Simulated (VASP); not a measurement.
# Ga2Pt (P1) in VASP: notebook

The runs below take Ga2Pt through single point, with PBEsol.

Everything below comes from runs of VASP 6.6.1. Logs are shortened: lines on timing, memory, paths and dates and some standing lists are left out, and cuts for length are marked.

**1. The cell of the first run**

The typed cell holds 3 atoms: a = 4.180 Å, b = 4.180 Å, c = 4.180 Å, α = 60.00°, β = 60.00°, γ = 60.00°.

**2. Single point, PBEsol**

INCAR reads:

```
SYSTEM = Ga2Pt
PREC = Accurate
ENCUT = 520
EDIFF = 1E-7
ISMEAR = -1
SIGMA = 0.05
LREAL = .False.
LASPH = .True.
NELM = 100
ALGO = Normal
ISIF = 2
LWAVE = .False.
LCHARG = .True.
GGA = PS
LELF = .True.
LVHAR = .True.
NBANDS = 25
```

KPOINTS reads:

```
regular mesh
0
Gamma
  5 5 5
  0 0 0
```

POSCAR reads:

```
Ga2Pt
1.0
    0.0000000000      2.9555000000      2.9555000000
    2.9555000000      0.0000000000      2.9555000000
    2.9555000000      2.9555000000      0.0000000000
Ga Pt
2 1
Direct
    0.2162946932      0.2553334269      0.2705474122
    0.7173242441      0.7270376630      0.7606929033
   -0.0322375205      0.0018372025      0.0150985483
```

Potentials or basis: VASP PAW PBE potentials, release 64 (Ga_d, Pt).

On the command line:

```
cat potpaw_PBE.64/Ga_d/POTCAR potpaw_PBE.64/Pt/POTCAR > POTCAR
mpirun -np 1 vasp_std > vasp.out
```

OUTCAR:

```text
SYSTEM = Ga2Pt
   PREC = Accurate
   ENCUT = 520
   EDIFF = 1E-7
   ISMEAR = -1
   LREAL = .False.
   LASPH = .True.
   NELM = 100
   ISIF = 2
   GGA = PS

 ion  position               nearest neighbor table
   1  0.216  0.255  0.271-   3 2.54   3 2.55   3 2.56   3 2.59   2 2.84   2 2.88
   2  0.717  0.727  0.761-   3 2.48   3 2.55   3 2.56   3 2.66   1 2.84   1 2.88
   3  0.968  0.002  0.015-   2 2.48   1 2.54   2 2.55   1 2.55   2 2.56   1 2.56   1 2.59   2 2.66

  LATTYP: Found a face centered cubic cell.
 ALAT       =     5.9110000000

  Lattice vectors:

 A1 = (   0.0000000000,   2.9555000000,   2.9555000000)
 A2 = (   2.9555000000,   0.0000000000,   2.9555000000)
 A3 = (   2.9555000000,   2.9555000000,   0.0000000000)

Analysis of symmetry for initial positions (statically):
=====================================================================
 Subroutine PRICEL returns:
 Original cell was already a primitive cell.

 Routine SETGRP: Setting up the symmetry group for a
 face centered cubic supercell.

 Subroutine GETGRP returns: Found  1 space group operations
 (whereof  1 operations were pure point group operations)
 out of a pool of 48 trial point group operations.

The static configuration has the point symmetry C_1 .

Analysis of symmetry for dynamics (positions and initial velocities):
=====================================================================
 Subroutine PRICEL returns:
 Original cell was already a primitive cell.

 Routine SETGRP: Setting up the symmetry group for a
 face centered cubic supercell.

 Subroutine GETGRP returns: Found  1 space group operations
 (whereof  1 operations were pure point group operations)
 out of a pool of 48 trial point group operations.

The dynamic configuration has the point symmetry C_1 .

 Subroutine INISYM returns: Found  1 space group operations
 (whereof  1 operations are pure point group operations),
 and found     1 'primitive' translations

----------------------------------------------------------------------------------------

                                     Primitive cell

  volume of cell :      51.6325

  direct lattice vectors                    reciprocal lattice vectors
     0.000000000  2.955500000  2.955500000    -0.169176112  0.169176112  0.169176112
     2.955500000  0.000000000  2.955500000     0.169176112 -0.169176112  0.169176112
     2.955500000  2.955500000  0.000000000     0.169176112  0.169176112 -0.169176112

  length of vectors
     4.179708184  4.179708184  4.179708184     0.293021622  0.293021622  0.293021622

  position of ions in fractional coordinates (direct lattice)
     0.216294693  0.255333427  0.270547412
     0.717324244  0.727037663  0.760692903
     0.967762480  0.001837202  0.015098548

  ion indices of the primitive-cell ions
   primitive index   ion index
                 1           1
                 2           2
                 3           3

----------------------------------------------------------------------------------------

 KPOINTS: regular mesh

Automatic generation of k-mesh.
 Grid dimensions read from file:
 generate k-points for:    5    5    5

 Generating k-lattice:

  Cartesian coordinates                     Fractional coordinates (reciprocal lattice)
    -0.033835222  0.033835222  0.033835222     0.200000000  0.000000000  0.000000000
     0.033835222 -0.033835222  0.033835222     0.000000000  0.200000000  0.000000000
     0.033835222  0.033835222 -0.033835222     0.000000000  0.000000000  0.200000000

  Length of vectors
     0.058604324  0.058604324  0.058604324

  Shift w.r.t. Gamma in fractional coordinates (k-lattice)
     0.000000000  0.000000000  0.000000000

 Subroutine IBZKPT returns following result:
 ===========================================

 Found     63 irreducible k-points:

 Following reciprocal coordinates:
            Coordinates               Weight
  0.000000  0.000000  0.000000      1.000000
  0.200000  0.000000  0.000000      2.000000
  0.000000  0.200000  0.000000      2.000000
  0.000000  0.000000  0.200000      2.000000
  0.200000  0.200000  0.200000      2.000000
  0.400000  0.000000  0.000000      2.000000
[... 16 lines left out ...]
  0.200000  0.400000  0.400000      2.000000
  0.400000  0.000000  0.200000      2.000000
 [... further k-points ...]
   k-points           NKPTS =     63   k-points in BZ     NKDIM =     63   number of bands    NBANDS=     25
   number of dos      NEDOS =    301   number of ions     NIONS =      3
   total plane-waves  NPLWV =  32768
   dimension x,y,z NGX =    32 NGY =   32 NGZ =   32
   dimension x,y,z NGXF=    64 NGYF=   64 NGZF=   64
   ions per type =               2   1
   NGX,Y,Z   is equivalent  to a cutoff of  12.73, 12.73, 12.73 a.u.
   NGXF,Y,Z  is equivalent  to a cutoff of  25.46, 25.46, 25.46 a.u.
 SYSTEM =  Ga2Pt
   PREC   = accura    normal or accurate (medium, high low for compatibility)
   ISTART =      0    job   : 0-new  1-cont  2-samecut
   ICHARG =      2    charge: 1-file 2-atom 10-const
   ISPIN  =      1    spin polarized calculation?
   LNONCOLLINEAR =      F non collinear calculations
   LSORBIT =      F    spin-orbit coupling
   LASPH  =      T    aspherical Exc in radial PAW
   ENCUT  =  520.0 eV  38.22 Ry    6.18 a.u.   7.77  7.77  7.77*2*pi/ulx,y,z
   NELM   =    100;   NELMIN=  2; NELMDL= -5     # of ELM steps
   EDIFF  = 0.1E-06   stopping-criterion for ELM
   LREAL  =      F    real-space projection
   EDIFFG = 0.1E-05   stopping-criterion for IOM
   NSW    =      0    number of steps for IOM
   IBRION =     -1    ionic relax: 0-MD 1-quasi-New 2-CG
   NFREE  =      0    steps in history (QN), initial steepest desc. (CG)
   ISIF   =      2    stress and relaxation
   ISYM   =      2    0-nonsym 1-usesym 2-fastsym
   POTIM  = 0.5000    time-step for ionic-motion
   TEBEG  =    0.0;   TEEND  =   0.0 temperature during run
   PSTRESS=    0.0 pullay stress
   NELECT =      36.0000    total number of electrons
   NUPDOWN=      -1.0000    fix difference up-down
   EMIN   =  10.00;   EMAX   =-10.00  energy-range for DOS
   EFERMI =   0.00;   METHOD = LEGACY
   ISMEAR =    -1;   SIGMA  =   0.05  broadening in eV -4-tet -1-fermi 0-gaus
   EFERMI_NEDOS =   21; number of points for ismear=-14 and -15
   IALGO  =     38    algorithm
   IMIX   =      4    mixing-type and parameters
     AMIX     =   0.40;   BMIX     =  1.00
     AMIX_MAG =   1.60;   BMIX_MAG =  1.00
  volume/ion in A,a.u.               =      17.21       116.14
  Fermi-wavevector in a.u.,A,eV,Ry     =   1.451670  2.743259 28.672198  2.107347
  Thomas-Fermi vector in A             =   2.569141
   LORBIT       =      0    0 simple, 1 ext, 2 COOP (PROOUT), +10 PAW based schemes
   GGA     = PS    functional components
   LHFCALC =     F    Hartree Fock is set to
   AEXX    =    0.0000 exact exchange contribution
   IVDW    =     0    specifies the selected vdW correction
   LEPSILON=     F    determine dielectric tensor
   LRPA    =     F    only Hartree local field effects (RPA)
 non-spin polarized calculation
  energy-cutoff  :      520.00
  volume of cell :       51.63
 maximum number of plane-waves:      1411
   NGX = 15   NGY = 15   NGZ = 15

 number of electron      35.9999997 magnetization

 Free energy of the ion-electron system (eV)
  ---------------------------------------------------
  ext. energy  EPLUGINS =         0.00000000
  ---------------------------------------------------
  free energy    TOTEN  =       -15.34883103 eV

  energy without entropy =      -15.33470506  energy(sigma->0) =      -15.34176804

 E-fermi :   7.1513     XC(G=0): -11.8120

 val. band max:        7.1365715332   @ k =   0.2000   0.4000   0.0000
 cond. band min:       7.1767135466   @ k =   0.2000   0.2000   0.2000
 fundamental gap:      0.0401420134
 Fermi energy:         7.1512959343

 k-point     1 :       0.0000    0.0000    0.0000
  band No.  band energies     occupation
      1      -7.8759      2.00000
      2      -7.8712      2.00000
      3      -7.7683      2.00000
      4      -7.7666      2.00000
      5      -7.7647      2.00000
      6      -7.5965      2.00000
[... 17 lines left out ...]
     24      12.9684      0.00000
     25      13.4094      0.00000

 k-point     2 :       0.2000    0.0000    0.0000
  band No.  band energies     occupation
      1      -7.8373      2.00000
      2      -7.8324      2.00000
      3      -7.7718      2.00000
      4      -7.7502      2.00000
      5      -7.7481      2.00000
      6      -7.6114      2.00000
[... 17 lines left out ...]
     24      14.3532      0.00000
     25      14.8061      0.00000

 k-point     3 :       0.0000    0.2000    0.0000
  band No.  band energies     occupation
      1      -7.8369      2.00000
      2      -7.8311      2.00000
      3      -7.7758      2.00000
      4      -7.7539      2.00000
      5      -7.7516      2.00000
      6      -7.6092      2.00000
[... 17 lines left out ...]
     24      14.4146      0.00000
     25      14.8140      0.00000

 k-point     4 :       0.0000    0.0000    0.2000
  band No.  band energies     occupation
      1      -7.8376      2.00000
      2      -7.8315      2.00000
      3      -7.7729      2.00000
      4      -7.7519      2.00000
      5      -7.7488      2.00000
      6      -7.6109      2.00000
[... 17 lines left out ...]
     24      14.3722      0.00000
     25      14.7772      0.00000

 k-point     5 :       0.2000    0.2000    0.2000
  band No.  band energies     occupation
      1      -7.8378      2.00000
      2      -7.8332      2.00000
      3      -7.7675      2.00000
      4      -7.7486      2.00000
      5      -7.7476      2.00000
      6      -7.6064      2.00000
[... 17 lines left out ...]
     24      14.3105      0.00000
     25      14.8319      0.00000

 k-point     6 :       0.4000    0.0000    0.0000
  band No.  band energies     occupation
      1      -7.7560      2.00000
      2      -7.7398      2.00000
      3      -7.7313      2.00000
      4      -7.7034      2.00000
      5      -7.7001      2.00000
      6      -7.6592      2.00000
[... 17 lines left out ...]
     24      16.5430      0.00000
     25      17.4082      0.00000
[... 393 lines left out ...]
 k-point    21 :       0.0000    0.2000    0.4000
  band No.  band energies     occupation
      1      -7.8120      2.00000
      2      -7.7926      2.00000
      3      -7.7250      2.00000
      4      -7.7107      2.00000
      5      -7.6930      2.00000
      6      -7.6551      2.00000
[... 17 lines left out ...]
     24      14.3504      0.00000
     25      18.8729      0.00000

 k-point    22 :      -0.2000    0.2000   -0.2000
  band No.  band energies     occupation
      1      -7.8137      2.00000
      2      -7.8044      2.00000
      3      -7.7175      2.00000
      4      -7.7128      2.00000
      5      -7.6937      2.00000
      6      -7.6763      2.00000
[... 17 lines left out ...]
     24      14.2990      0.00000
     25      18.5629      0.00000

 k-point    23 :       0.2000    0.4000    0.4000
  band No.  band energies     occupation
      1      -7.8103      2.00000
      2      -7.7929      2.00000
      3      -7.7267      2.00000
      4      -7.7057      2.00000
      5      -7.7027      2.00000
      6      -7.6489      2.00000
[... 17 lines left out ...]
     24      14.4092      0.00000
     25      18.6929      0.00000

 k-point    24 :       0.4000    0.0000    0.2000
  band No.  band energies     occupation
      1      -7.8188      2.00000
      2      -7.7928      2.00000
      3      -7.7205      2.00000
      4      -7.7067      2.00000
      5      -7.6899      2.00000
      6      -7.6645      2.00000
[... 17 lines left out ...]
     24      14.4108      0.00000
     25      18.7608      0.00000

 [... further k-points ...]
[... 5 lines left out ...]
  --------------------------------------------------------------------------------------
  -------------------------------------------------------------------------------------
  Total        0.6913510      0.7264159      0.6915492     -0.7473268     -1.0649601     -0.0911660
  in kB       21.4529142     22.5409914     21.4590635    -23.1898652    -33.0461618     -2.8289184
  external PRESSURE =      21.8176564 kB  Pullay stress =       0.0000000 kB

 VOLUME and BASIS-vectors are now :
 -----------------------------------------------------------------------------
  energy-cutoff  :      520.00
  volume of cell :       51.63
      direct lattice vectors                 reciprocal lattice vectors
     0.000000000  2.955500000  2.955500000    -0.169176112  0.169176112  0.169176112
     2.955500000  0.000000000  2.955500000     0.169176112 -0.169176112  0.169176112
     2.955500000  2.955500000  0.000000000     0.169176112  0.169176112 -0.169176112

 POSITION                                       TOTAL-FORCE (eV/Angst)
 -----------------------------------------------------------------------------------
      1.55424      1.43886      1.39390        -0.190866     -0.059659     -0.081482
      4.39699      4.36828      4.26881         0.432247     -0.048118      0.363449
      0.05005      2.90485      2.86565        -0.241380      0.107777     -0.281967
 -----------------------------------------------------------------------------------
    total drift:                               -0.000531      0.000190     -0.000220

  FREE ENERGIE OF THE ION-ELECTRON SYSTEM (eV)
  ---------------------------------------------------
  free  energy   TOTEN  =       -15.3488310260 eV

  energy  without entropy=      -15.3347050565  energy(sigma->0) =      -15.34176804
```

Run time: 95 s. Hardware: 1 thread of Intel Xeon Platinum 8375C at 2.90GHz (Ice Lake), shared host; peak memory 0.21 GiB.

Results:

```yaml
Free_energy: -15.3488 eV
Pressure: 2.2 GPa
Largest_force: 0.567 eV/Å
Band_gap_on_the_k_mesh: zero (bands 18 and 19 overlap by 6.09 eV)
```

Forces in eV/Å, atoms in the order of the input:
```
Ga  -0.191 -0.060 -0.081
Ga   0.432 -0.048  0.363
Pt  -0.241  0.108 -0.282
```

Levels at points of the mesh, in eV from the Fermi level:
```csv
k point,band 15,band 16,band 17,band 18,band 19,band 20,band 21,band 22
"(0.00, 0.00, 0.00)",-3.33,-3.33,0.10,4.82,5.04,5.12,5.19,5.29
```

Caveat: the k points lie up to 0.37 Å⁻¹ apart, too coarse for converged energies and pressures of a metal; the PAW data sets were made with another functional, which shifts forces and pressure a little; spin-orbit coupling is left out, which moves the levels of the heavy elements.

(Part 1 of 2 ends here.)

The gap in the log of VASP goes by the Fermi energy; the results here count the filled bands.